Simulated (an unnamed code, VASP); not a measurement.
# BeS: VASP beside the unnamed code, part 2 of 2

Wanted: the spread between two codes on one cell, functional and k mesh. The cell is taken from a series of runs on this material, whose earlier steps may have relaxed, scaled, displaced or heated it; both programs get it as it stands.

VASP 6.6.1 and the unnamed code.

So far: Starting point; VASP: zone-centre phonons, LDA.

## (3) the unnamed code: zone-centre phonons, LDA

Level of this step: the unnamed code beside VASP: Kohn-Sham DFT, plane waves, LDA (unnamed code).

The unnamed code runs on its default PAW (the set named soft_2) files.

The same cell, functional (in two slightly different forms) and mesh now go to the unnamed code, which takes its cutoff from its data sets.

Input file input.yaml:

```yaml
crystal:
  lattice:
    - [0.0, 2.4101329851, 2.4101329851]
    - [2.4101329851, 0.0, 2.4101329851]
    - [2.4101329851, 2.4101329851, 0.0]
  atoms:
    - { symbol: Be, position: [0.0, 0.0, 0.0] }
    - { symbol: S, position: [0.25, 0.25, 0.25] }
kpoints:
  mp_grid: { grid: [8, 8, 8] }
hamiltonian:
  xc: lda
scf:
  occupations: { method: fixed }
output:
  eigenvalues: true
phonons:
  method: dfpt
  dielectric: true
  rigid_motions: translations
  qmesh: [4, 4, 4]
  temperatures: { t_max: 1000, t_step: 50 }
  qpath:
    path:
      - [[0.0, 0.0, 0.0], [-0.5, -0.5, 0.0], [-0.375, -0.375, 0.25]]
      - [[-0.375, 0.0, 0.375], [0.0, 0.0, 0.0], [0.0, 0.0, 0.5], [-0.5, -0.25, 0.25], [-0.5, -0.5, 0.0]]
    npoints: 10
```

Started as:

```console
$ dft run input.yaml --threads 4 --pin off --max-ram 16384MiB --backend cpu --events-out ev --progress --plain --runs-dir out
```

Numbers of over 12 decimals in the logs are rounded to 6 here.

Output:

```text
Warning: phonons: the dynamical matrix that this run interpolates holds no multipole term above the dipole-dipole one, and a site of this crystal is no centre of inversion, so its interpolated transverse optical and acoustic branches and sound speeds can stay off near Gamma, and the density of states and the thermodynamics with them. What a run solves at a wave vector of phonons.qpoints, Gamma apart, where the deck admits one, is free of this, and under fd what a larger phonons.supercell samples
Engine: dft, aarch64-unknown-linux-gnu
Pseudopotentials: kind: paw
Pseudopotential: Be, paw, valence charge 2, recommended cutoff 420 eV (normal), Be.paw
Pseudopotential: S, paw, valence charge 6, recommended cutoff 420 eV (normal), S.paw
Functional definition: SPW92
  exchange = slater_x
  correlation = pw_c
Crystal: 2 atoms, lattice volume = 28.000 Å³
Basis set: ecut = 420 eV, 537 PW (Γ), exchange–correlation on 48×48×48 points (8 copies of the dense FFT grid, shifted against one another)
Bands: 8, of which v1, the nominal top of the filled ones, is band 4 counted from 1 (3 counted from 0)
Symmetry: 24 space group operations
k-points: 95 of 512 (irreducible under 4 space group operations, time reversal used)
Non-local potential: Be, projectors of the file, l = 0: 2, l = 1: 2, l = 2: 1
Non-local potential: S, projectors of the file, l = 0: 2, l = 1: 2, l = 2: 2
PAW form: soft (Blöchl's): semilocal exchange-correlation on the pseudo side does not see the compensation charge
PAW frozen core: Be, regenerated for the run's functional, and the local potential with it (the file was generated under x = pbe(κ = 0.804, μ = 0.219515), c = pbe(β = 0.066725))
PAW frozen core: S, regenerated for the run's functional, and the local potential with it (the file was generated under x = pbe(κ = 0.804, μ = 0.219515), c = pbe(β = 0.066725))
PAW one-centre angular grid: Be, 110 points (default); XC on 64 Gauss nodes
PAW one-centre angular grid: S, 110 points (default); XC on 64 Gauss nodes
Initial density: superposition of atomic densities (neutral atoms: chi_scale 0, normalization atom), corrected by the library's trained network
Initial wavefunctions: pseudopotential atomic-orbital guess
Functional: x = slater, c = lda
SCF iter   1: F=—  HF=-960.017995 eV  |F-HF|=—  |Δ(HF+E_count)|=         —  Δρ=4.58e-3  dr2=3.65e-3  ethr=1.77e-3  ⟨swp⟩=4.6  Hψ=5481  notcnv=0  defer=152
preconditioner: auto → none  [insulator: Δε(μ)=2.832 eV  Ē_g=12.754 eV  n_scr=0 (ndim 8)  ℏωp=19.8 eV  f_vac=0.000  ε∞_Penn≈3.4]
SCF iter   2: F=—  HF=-960.017131 eV  |F-HF|=—  |Δ(HF+E_count)|=   8.64e-4  Δρ=2.19e-3  dr2=7.54e-4  ethr=4.56e-5  ⟨swp⟩=1.1  Hψ=1528  notcnv=0  defer=152
SCF iter   3: F=—  HF=-960.016964 eV  |F-HF|=—  |Δ(HF+E_count)|=   1.67e-4  Δρ=2.87e-4  dr2=2.87e-5  ethr=9.42e-6  ⟨swp⟩=2.0  Hψ=969  notcnv=0  defer=179
SCF iter   4: F=—  HF=-960.016953 eV  |F-HF|=—  |Δ(HF+E_count)|=   1.07e-5  Δρ=5.48e-5  dr2=9.95e-7  ethr=3.59e-7  ⟨swp⟩=2.1  Hψ=1066  notcnv=0  defer=5
SCF iter   5: F=—  HF=-960.016954 eV  |F-HF|=—  |Δ(HF+E_count)|=   4.78e-7  Δρ=1.39e-5  dr2=6.31e-8  ethr=1.24e-8  ⟨swp⟩=2.3  Hψ=1076  notcnv=0
SCF iter   6: F=—  HF=-960.016954 eV  |F-HF|=—  |Δ(HF+E_count)|=   1.42e-8  Δρ=3.22e-6  dr2=3.25e-9  ethr=7.89e-10  ⟨swp⟩=2.4  Hψ=1118  notcnv=0
SCF iter   7: F=—  HF=-960.016954 eV  |F-HF|=—  |Δ(HF+E_count)|=  9.47e-10  Δρ=1.20e-6  dr2=4.92e-10  ethr=4.07e-11  ⟨swp⟩=1.1  Hψ=774  notcnv=0
SCF iter   8: F=-960.016954 eV  HF=-960.016954 eV  |F-HF|=4.66e-12  |Δ(HF+E_count)|=  1.72e-10  Δρ=1.30e-7  dr2=6.04e-12  ethr=1.25e-12  ⟨swp⟩=7.0  Hψ=4300  notcnv=0
SCF 1 converged in 8 iterations: F = -960.016954 eV  dr2 = 6.04e-12
  greatest PAW one-centre occupation: 0.838 electrons in one spin orbital (limit 2), on the S atom at site 1 (counted from 0), in its partial waves of l = 0
DFPT response loops at Γ: preconditioner auto → none (the input reference at scf.mixing.eps_inf says where Resta's filter doesn't serve); β = 0.50; Broyden in place of MSR1
── the response to a field inside a basis, on 8×8×8 k-points: an SCF that follows is theirs, and a resumed run solves both again ──
Bands: 5, of which v1, the nominal top of the filled ones, is band 4 counted from 1 (3 counted from 0)
k-points: 60 of 512 (irreducible under 6 space group operations, time reversal used)
Initial density: handed on by an earlier stage of this run
Initial wavefunctions: pseudopotential atomic-orbital guess (no wavefunctions were taken with the density)
Eigensolver: Dense (60 Hₖ)
SCF iter   1: F=—  HF=-960.016830 eV  |F-HF|=—  |Δ(HF+E_count)|=         —  Δρ=1.12e-4  dr2=5.22e-7  ethr=1.00e-1
preconditioner: auto → none  [insulator: Δε(μ)=3.114 eV  Ē_g=10.405 eV  n_scr=0 (ndim 8)  ℏωp=19.8 eV  f_vac=0.000  ε∞_Penn≈4.6]
SCF iter   2: F=—  HF=-960.016831 eV  |F-HF|=—  |Δ(HF+E_count)|=   4.05e-7  Δρ=5.71e-5  dr2=1.25e-7  ethr=6.53e-9
SCF iter   3: F=-960.016831 eV  HF=-960.016831 eV  |F-HF|=7.26e-9  |Δ(HF+E_count)|=   1.47e-7  Δρ=5.36e-6  dr2=9.84e-9  ethr=1.56e-9
SCF 1 converged in 3 iterations: F = -960.016831 eV  dr2 = 9.84e-9
DFPT response loops at Γ: mixed as the last ones told, above
NSCF: frozen V_eff on 29 k-points
NSCF: frozen V_eff on 576 k-points
[...]
Internal energy: -960.016954 eV  (E = F + TS)
E sigma→0 (E₀):  -960.016954 eV
Fermi energy:    5.378698 eV
--- Per-component energies (eV) ---
  E_band       = 1.175517
  E_kinetic    = 129.209489
  E_local      = -114.886541  (includes V_loc(G=0)·N_el)
  E_nonlocal   = 34.018458
  E_hartree    = 34.713845
  E_xc         = -116.553718
  E_vxc        = -109.481269  (∫ρ·V_xc dr)
  E_paw        = -624.025958  (= ΣΔE_a)
  E_vpaw       = -7.112329  (= ΣTr[D̂ρ^β])
  E_aug_tail   = 0.000001  (compensation charges beyond the density's cutoff)
  E_ewald      = -302.676014
  E_core_change = 0.183485  (= ΣΔE_core)
  E_smearing   = -0.000000  (= −TS)
  E_closure    = 0.000000  (closes the sum)
  Σ components = -960.016954   (vs F -960.016954, Δ=0.00e0)
--- Band table (eV; the first three rows and the last of 95) ---
  k-point 0: bands = ["-8.4155", "5.3787", "5.3787", "5.3787", "10.8874", "10.8874", "10.8874", "11.1922"]
  k-point 1: bands = ["-8.2328", "4.1368", "5.1697", "5.1697", "10.8397", "11.2529", "11.2529", "12.4958"]
  k-point 2: bands = ["-7.7275", "1.9762", "4.7568", "4.7568", "10.8207", "11.8036", "11.8036", "14.5896"]
  k-point 94: bands = ["-6.1134", "1.0628", "1.3496", "1.8802", "11.6886", "13.2457", "13.6908", "14.2495"]
--- Phonons (Γ-DFPT): 2 representative perturbations + reference, on 95 of 512 k-points (Σ response iterations 5) ---
  k mesh reduced under 4 symmetry operations, with k and −k counted as one. Each operation leaves every solved perturbation unchanged. A smaller set is not considered because the run solves the response to a homogeneous field
  ASR residual: 1.054e-4 → 0.000e0 eV/Å²; symmetrization residual: 3.682e-8 eV/Å²
  ASR residual per site (eV/Å²): 1.60e-5 1.05e-4
  Γ frequencies (cm⁻¹): 0.00 0.00 0.00 580.40 580.40 580.40
  ε∞ (high-frequency dielectric tensor):
        5.401432    -0.000000    -0.000000
       -0.000000     5.401432     0.000000
       -0.000000     0.000000     5.401432
  ε⁰ (static dielectric tensor: ions relaxed, cell fixed):
        7.199721     0.000000    -0.000000
        0.000000     7.199721    -0.000000
       -0.000000    -0.000000     7.199721
  ε⁰ − ε∞ (ionic part):
        1.798289     0.000000    -0.000000
        0.000000     1.798289    -0.000000
       -0.000000    -0.000000     1.798289
  softest optical mode at Γ: 580.40 cm⁻¹; the repairs (sum rule, projections) moved no ω² at Γ by more than (0.95 cm⁻¹)²
  Born effective charges Z* (e; rows j = field, columns β = displacement):
    site 0:
         1.55721   -0.00000   -0.00000
         0.00000    1.55721    0.00000
        -0.00000    0.00000    1.55721
    site 1:
        -1.55721    0.00000    0.00000
        -0.00000   -1.55721   -0.00000
         0.00000   -0.00000   -1.55721
  Z* charge neutrality: 7.895e-5 e pre-enforcement
  solved inside a basis spanned on kpoints, on 8×8×8 k-points, its susceptibility summed on 12×12×12: ε∞ is read to err by 1.3e-2, Z* by 6.5e-3 e (field_mesh: kpoints solves on kpoints); Z* is corrected for what the basis lacks
  optical modes at Γ without the LO–TO term, one row a degenerate level:
      ω (cm⁻¹)  modes    IR ((D/Å)²/amu)
        580.40      3            23.8578
  optical modes at Γ + LO–TO along q̂ = [1.0000, 0.0000, 0.0000]:
      ω (cm⁻¹)  modes    IR ((D/Å)²/amu)
        580.40      2            15.9052
        670.09      1             7.9526
  optical modes at Γ + LO–TO along q̂ = [0.0000, 1.0000, 0.0000]:
      ω (cm⁻¹)  modes    IR ((D/Å)²/amu)
        580.40      2            15.9052
        670.09      1             7.9526
  optical modes at Γ + LO–TO along q̂ = [0.0000, 0.0000, 1.0000]:
      ω (cm⁻¹)  modes    IR ((D/Å)²/amu)
        580.40      2            15.9052
        670.09      1             7.9526
--- Phonons (arbitrary-q DFPT): 8 irreducible q on the 4×4×4 mesh ---
  q = [0.0000, 0.0000, 0.0000] (star 1, of the zone-centre solve; hermiticity 8.45e-9, symmetrization 2.04e-15): -0.00 -0.00 -0.00 580.40 580.40 580.40
  q = [0.0000, 0.0000, 0.2500] (star 8, 2 solved perturbations on 288 of 512 k-point pairs; hermiticity 2.43e-8, symmetrization 3.29e-14): 124.48 124.48 254.49 567.31 567.31 648.68
  q = [0.0000, 0.0000, -0.5000] (star 4, 2 solved perturbations on 150 of 512 k-point pairs; hermiticity 6.02e-7, symmetrization 4.08e-7): 163.09 163.09 369.28 561.79 561.79 619.89
  q = [0.0000, 0.2500, 0.2500] (star 6, 4 solved perturbations in 528 linear systems a pass and spin channel, the states on 164 of 512 k-point pairs; hermiticity 1.64e-8, symmetrization 5.25e-15): 172.81 172.81 258.26 548.30 548.30 667.34
  q = [0.0000, 0.2500, -0.5000] (star 24, 4 solved perturbations in 1600 linear systems a pass and spin channel, the states on 512 of 512 k-point pairs; hermiticity 2.17e-8, symmetrization 3.20e-9): 205.94 259.46 338.10 539.88 545.82 619.26
  q = [0.0000, 0.2500, -0.2500] (star 12, 4 solved perturbations in 904 linear systems a pass and spin channel, the states on 288 of 512 k-point pairs; hermiticity 2.01e-8, symmetrization 7.08e-15): 181.52 254.69 310.57 551.93 558.52 605.35
  q = [0.0000, -0.5000, -0.5000] (star 3, 4 solved perturbations in 308 linear systems a pass and spin channel, the states on 95 of 512 k-point pairs; hermiticity 3.25e-9, symmetrization 1.51e-9): 230.47 230.47 371.51 526.06 526.06 664.98
  q = [0.2500, -0.5000, -0.2500] (star 6, 4 solved perturbations in 502 linear systems a pass and spin channel, the states on 164 of 512 k-point pairs; hermiticity 7.78e-7, symmetrization 3.89e-7): 271.20 281.12 330.52 533.13 557.49 581.80
  sum rule: each row above includes the acoustic sum rule's correction from the zone centre's row sums; it moved no ω² by more than (0.95 cm⁻¹)²
  mesh force constants: q→R imaginary residual 1.28e-18; ASR residual 1.054e-4 → 0.000e0 eV/Å²; symmetrization residual 1.066e-14 eV/Å²
  interpolated dispersion: 63 rows × 6 modes
  density of states and harmonic sums: on the 24×24×24 q-mesh, interpolated from the force constants of a 4×4×4 supercell (with the dipole–dipole term)
  largest difference from the sums on the solved wave vectors: F 8.75e-3 eV, S 1.28e-5 and C_V 4.00e-6 eV/K
  zero-point energy: 0.152104 eV/cell   skipped modes (ω ≤ 0): 3   left out of the sums: 3.62e-5 of the cell's modes: C_V's classical limit lies that fraction below 3 k_B per atom; for a crystal, a wire or a layer, F and S can be off by more, and a phonons.interpolated_qmesh denser along its periods is the remedy for the sampling
[key lines of the parts left out:]
SCF converged after 8 iterations
Free energy (F): -960.016954 eV
```

Wall time 17 s (4 threads of Arm Neoverse V2, shared host); peak memory 0.55 GiB.

## (4) Differences

Known differences besides the potentials themselves: the two LDA forms differ slightly; fixed occupations in the unnamed code, narrow Gaussian smearing in VASP; VASP's run holds the zone centre alone; VASP's response is taken on the typed mesh, the unnamed code refines its own for the field response alone; the cutoff is 420 eV in the unnamed code and 600 eV in VASP; VASP's log shows a relativistic correction to its local exchange, the unnamed code's none. Total energies have different zeros and are not compared.

The two programs side by side:

| quantity | unnamed code | VASP | difference |
| --- | --- | --- | --- |
| ε∞ xx | 5.40 | 5.43 | -0.61 % |
| ε∞ yy | 5.40 | 5.43 | -0.61 % |
| ε∞ zz | 5.40 | 5.43 | -0.61 % |
| Born charge of Be1 (mean of the diagonal) (e) | 1.56 | 1.57 | -0.01 |
| Born charge of S2 (mean of the diagonal) (e) | -1.56 | -1.57 | +0.01 |
| optical mode 1 to 3 (cm⁻¹) | 580.4 | 578.0 | +0.42 % |

Modes are paired by rising frequency, not by their patterns, so a pair may set unlike modes beside each other; they are those without the splitting of longitudinal modes.

## (5) Summary of results

```json
{
  "r.m.s. difference of the optical zone-centre modes, each program's sorted by frequency (zone-centre phonons, LDA)": "2.4 cm⁻¹",
  "difference in ε∞ xx (zone-centre phonons, LDA)": "-0.6 %"
}
```

In words: The r.m.s. difference of the optical zone-centre modes, each program's sorted by frequency is 2.4 cm⁻¹ (zone-centre phonons, LDA). Among the rows given in per cent, the largest difference of the zone-centre phonons, LDA pair is in ε∞ xx, -0.6 %. Such differences can come from data sets, numerical settings and the points named under the comparisons, not from the functional's error against experiment.

[Lines on the potential files, build, host, timing and source positions are cut from VASP's logs without a mark.]

[Logs are printed without paths, hosts, clocks, repeated set-up lines and the standing remarks that a program may print on its own settings, such as how far it seeks lower states.]

[Hosts, paths, dates, database ids (printed as entryN), source tags and the programs' standing remarks are cut or masked in the printed files.]

[VASP runs that did not converge can be left out without a line of their own.]
